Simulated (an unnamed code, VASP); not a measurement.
## CaF2 (Fluorite) in two plane-wave programs

One calculation is typed for both programs; each brings its own data sets and cutoff. How far apart do they land? The cell is taken from a series of VASP runs on this material, whose earlier steps may have relaxed, scaled or displaced it; both programs get it as it stands.

Main program and level: unnamed code; plane waves, with VASP 6.6.1 beside it; zone-centre phonons at LDA and zone-centre phonons at PBEsol with D3(BJ).

## (1) The starting structure

It takes space group Fm-3m (No. 225, cubic). The conventional cell has a = 5.337 Å, b = 5.337 Å, c = 5.337 Å, α = 90.00°, β = 90.00°, γ = 90.00°. Nearest to Ca lie 8 F at 2.31 Å. Nearest to F lie 4 Ca at 2.31 Å. Farther neighbours and most contacts between anions are not listed.

As a file:

```cif
data_structure
_symmetry_space_group_name_H-M 'P 1'
_symmetry_Int_Tables_number 1
_cell_length_a 3.7735
_cell_length_b 3.7735
_cell_length_c 3.7735
_cell_angle_alpha 60.000
_cell_angle_beta 60.000
_cell_angle_gamma 60.000
_cell_volume 37.99
loop_
_atom_site_label
_atom_site_type_symbol
_atom_site_fract_x
_atom_site_fract_y
_atom_site_fract_z
_atom_site_occupancy
Ca1 Ca 0.00000 0.00000 0.00000 1
F2 F 0.75000 0.75000 0.75000 1
F3 F 0.25000 0.25000 0.25000 1
```

## (2) the unnamed code: zone-centre phonons, LDA

The unnamed code runs on its default PAW (the set named soft_2) files.

Second derivatives magnify differences that forces hide, and they need a tight electronic threshold.

input.yaml

```yaml
crystal:
  lattice:
    - [0.0, 2.6682843244, 2.6682843244]
    - [2.6682843244, 0.0, 2.6682843244]
    - [2.6682843244, 2.6682843244, 0.0]
  atoms:
    - { symbol: Ca, position: [0.0, 0.0, 0.0] }
    - { symbol: F, position: [0.75, 0.75, 0.75] }
    - { symbol: F, position: [0.25, 0.25, 0.25] }
hamiltonian:
  xc: lda
  pseudopotentials: { kind: paw }
kpoints:
  mp_grid: { grid: [10, 10, 10] }
scf:
  occupations: { method: gaussian, width: 0.03 }
phonons:
  method: dfpt
  qpoints: [[0, 0, 0]]
```

The run is started by

```console
> dft run input.yaml --threads 4 --pin off --max-ram 9216MiB --backend cpu --events-out ev --progress --plain --runs-dir out
```

Numbers of over 12 decimals in the logs are rounded to 6 here.

Output:

```text
zone centre: on kpoints.mp_grid the ground state, and the responses unless they are solved on pairs of k-points, stand on 102 of the mesh's 1000 k-points, reduced under 8 symmetry operations, with k and −k counted as one. Each operation leaves every solved displacement unchanged or reverses it
Engine: dft, x86_64-unknown-linux-gnu
Pseudopotentials: kind: paw
Pseudopotential: Ca, paw, valence charge 10, recommended cutoff 420 eV (normal), Ca.paw
Pseudopotential: F, paw, valence charge 7, recommended cutoff 420 eV (normal), F.paw
Functional definition: SPW92
  exchange = slater_x
  correlation = pw_c
Crystal: 3 atoms, lattice volume = 37.995 Å³
Basis set: ecut = 420 eV, 725 PW (Γ), exchange–correlation on 54×54×54 points (8 copies of the dense FFT grid, shifted against one another)
Bands: 16, of which v1, the nominal top of the filled ones, is band 12 counted from 1 (11 counted from 0)
Symmetry: 48 space group operations
k-points: 102 of 1000 (irreducible under 8 space group operations, time reversal used)
Non-local potential: Ca, projectors of the file, l = 0: 3, l = 1: 2, l = 2: 2
Non-local potential: F, projectors of the file, l = 0: 2, l = 1: 2, l = 2: 1
PAW form: soft (Blöchl's): semilocal exchange-correlation on the pseudo side does not see the compensation charge
PAW frozen core: Ca, regenerated for the run's functional, and the local potential with it (the file was generated under x = pbe(κ = 0.804, μ = 0.219515), c = pbe(β = 0.066725))
PAW frozen core: F, regenerated for the run's functional, and the local potential with it (the file was generated under x = pbe(κ = 0.804, μ = 0.219515), c = pbe(β = 0.066725))
PAW one-centre angular grid: Ca, 110 points (default); XC on 64 Gauss nodes
PAW one-centre angular grid: F, 110 points (default); XC on 64 Gauss nodes
Initial density: superposition of atomic densities (neutral atoms: chi_scale 0, normalization atom), corrected by the library's trained network
Initial wavefunctions: pseudopotential atomic-orbital guess
Functional: x = slater, c = lda
SCF iter   1: F=—  HF=-3366.688106 eV  |F-HF|=—  |Δ(HF+E_count)|=         —  Δρ=1.96e-2  dr2=1.04e-1  ethr=1.77e-3  ⟨swp⟩=6.7  Hψ=10168  notcnv=0
preconditioner: auto → none  [insulator: Δε(μ)=7.069 eV  Ē_g=18.351 eV  σ=0.030 eV  W_gap=1.00  n_scr=14 (ndim 8)  ℏωp=28.3 eV  f_vac=0.104  D(μ)=0.00/eV (n_scr^D=0)  ε∞_Penn≈3.4]
SCF iter   2: F=—  HF=-3366.661651 eV  |F-HF|=—  |Δ(HF+E_count)|=   2.65e-2  Δρ=1.02e-2  dr2=1.88e-2  ethr=4.32e-4  ⟨swp⟩=2.0  Hψ=3864  notcnv=0
SCF iter   3: F=—  HF=-3366.655571 eV  |F-HF|=—  |Δ(HF+E_count)|=   6.08e-3  Δρ=2.03e-3  dr2=7.96e-4  ethr=7.85e-5  ⟨swp⟩=2.0  Hψ=2730  notcnv=0
SCF iter   4: F=—  HF=-3366.655331 eV  |F-HF|=—  |Δ(HF+E_count)|=   2.40e-4  Δρ=4.82e-4  dr2=2.38e-5  ethr=3.32e-6  ⟨swp⟩=2.5  Hψ=2766  notcnv=0
SCF iter   5: F=—  HF=-3366.655321 eV  |F-HF|=—  |Δ(HF+E_count)|=   9.54e-6  Δρ=3.31e-5  dr2=1.66e-7  ethr=9.92e-8  ⟨swp⟩=2.4  Hψ=2607  notcnv=0
SCF iter   6: F=—  HF=-3366.655323 eV  |F-HF|=—  |Δ(HF+E_count)|=   1.58e-6  Δρ=3.47e-6  dr2=3.12e-9  ethr=6.90e-10  ⟨swp⟩=2.0  Hψ=2518  notcnv=0
SCF iter   7: F=—  HF=-3366.655323 eV  |F-HF|=—  |Δ(HF+E_count)|=  6.24e-10  Δρ=2.70e-7  dr2=1.43e-11  ethr=1.30e-11  ⟨swp⟩=2.0  Hψ=2290  notcnv=0
SCF iter   8: F=-3366.655323 eV  HF=-3366.655323 eV  |F-HF|=0.00e0  |Δ(HF+E_count)|=  2.27e-12  Δρ=2.17e-8  dr2=6.43e-14  ethr=1.00e-12  ⟨swp⟩=5.0  Hψ=6651  notcnv=0
SCF 1 converged in 8 iterations: F = -3366.655323 eV  dr2 = 6.43e-14
  greatest PAW one-centre occupation: 0.996 electrons in one spin orbital (limit 2), on the Ca atom at site 0 (counted from 0), in its partial waves of l = 0
DFPT response loops at Γ: preconditioner auto → none (the input reference at scf.mixing.eps_inf says where Resta's filter doesn't serve); β = 0.50; Broyden in place of MSR1
SCF converged after 8 iterations
Free energy (F): -3366.655323 eV
Harris-Foulkes:  -3366.655323 eV  (|F-HF|=0.00e0)
Internal energy: -3366.655323 eV  (E = F + TS)
E sigma→0 (E₀):  -3366.655323 eV
Fermi energy:    7.263873 eV
--- Per-component energies (eV) ---
  E_band       = -175.469589
  E_kinetic    = 691.595848
  E_local      = -1730.447662  (includes V_loc(G=0)·N_el)
  E_nonlocal   = 218.395515
  E_hartree    = 610.102066
  E_xc         = -293.432566
  E_vxc        = -374.868002  (∫ρ·V_xc dr)
  E_paw        = -1191.600492  (= ΣΔE_a)
  E_vpaw       = -200.353482  (= ΣTr[D̂ρ^β])
  E_aug_tail   = 0.004066  (compensation charges beyond the density's cutoff)
  E_ewald      = -1671.781766
  E_core_change = 0.509669  (= ΣΔE_core)
  E_smearing   = -0.000000  (= −TS)
  E_closure    = -0.000000  (closes the sum)
  Σ components = -3366.655323   (vs F -3366.655323, Δ=0.00e0)
--- Band table (eV; the first three rows and the last of 102) ---
  k-point 0: bands = [... 8 lower, 1.1991, 3.3216, 3.3216, 3.3216, 10.9360, 12.8938, 12.8938, 15.3461]
  k-point 1: bands = [... 8 lower, 1.3008, 3.1858, 3.2683, 3.2683, 11.2105, 12.9206, 12.9206, 15.2315]
  k-point 2: bands = [... 8 lower, 1.5618, 2.8684, 3.1281, 3.1281, 11.8866, 12.9892, 12.9892, 14.9954]
  k-point 101: bands = [... 8 lower, 2.2506, 2.6681, 3.2583, 3.5026, 11.9720, 13.6297, 13.7107, 14.0816]
--- Phonons (Γ-DFPT): 2 representative perturbations + reference, on 102 of 1000 k-points (Σ response iterations 6) ---
  k mesh reduced under 8 symmetry operations, with k and −k counted as one. Each operation leaves every solved displacement unchanged or reverses it
  ASR residual: 2.864e-5 → 0.000e0 eV/Å²; symmetrization residual: 2.118e-6 eV/Å²
  ASR residual per site (eV/Å²): 2.86e-5 2.27e-6 2.27e-6
  Γ frequencies (cm⁻¹): 0.00 0.00 0.00 273.25 273.25 273.25 335.65 335.65 335.65
  non-analytic LO–TO correction: not included (Born effective charges unavailable; polar crystals: no LO–TO splitting at Γ)
--- Phonons (arbitrary-q DFPT): 1 explicit q-point ---
  q = [0, 0, 0] (of the zone-centre solve; hermiticity 7.91e-7, symmetrization 2.60e-14): -0.00 0.00 0.00 273.25 273.25 273.25 335.65 335.65 335.65
  sum rule: each row above includes the acoustic sum rule's correction from the zone centre's row sums; it moved no ω² by more than (0.44 cm⁻¹)²
```

Wall time 1.8 s (4 threads of AMD EPYC 9B45 (Zen 5), shared host); peak memory 0.53 GiB; 6.3 s of CPU time.

Reading the cycles: dr2 is the Hartree energy of the density residual (eV), the measure of convergence; HF is the Harris–Foulkes estimate of the energy, which meets the free energy F at convergence.

[end of part 1 of 2]

[Lines on the potential files, build, host, timing and source positions are cut from VASP's logs without a mark.]

[Logs are printed without paths, hosts, clocks, repeated set-up lines and the standing remarks that a program may print on its own settings, such as how far it seeks lower states.]

[Hosts, paths, dates, database ids (printed as entryN), source tags and the programs' standing remarks are cut or masked in the printed files.]
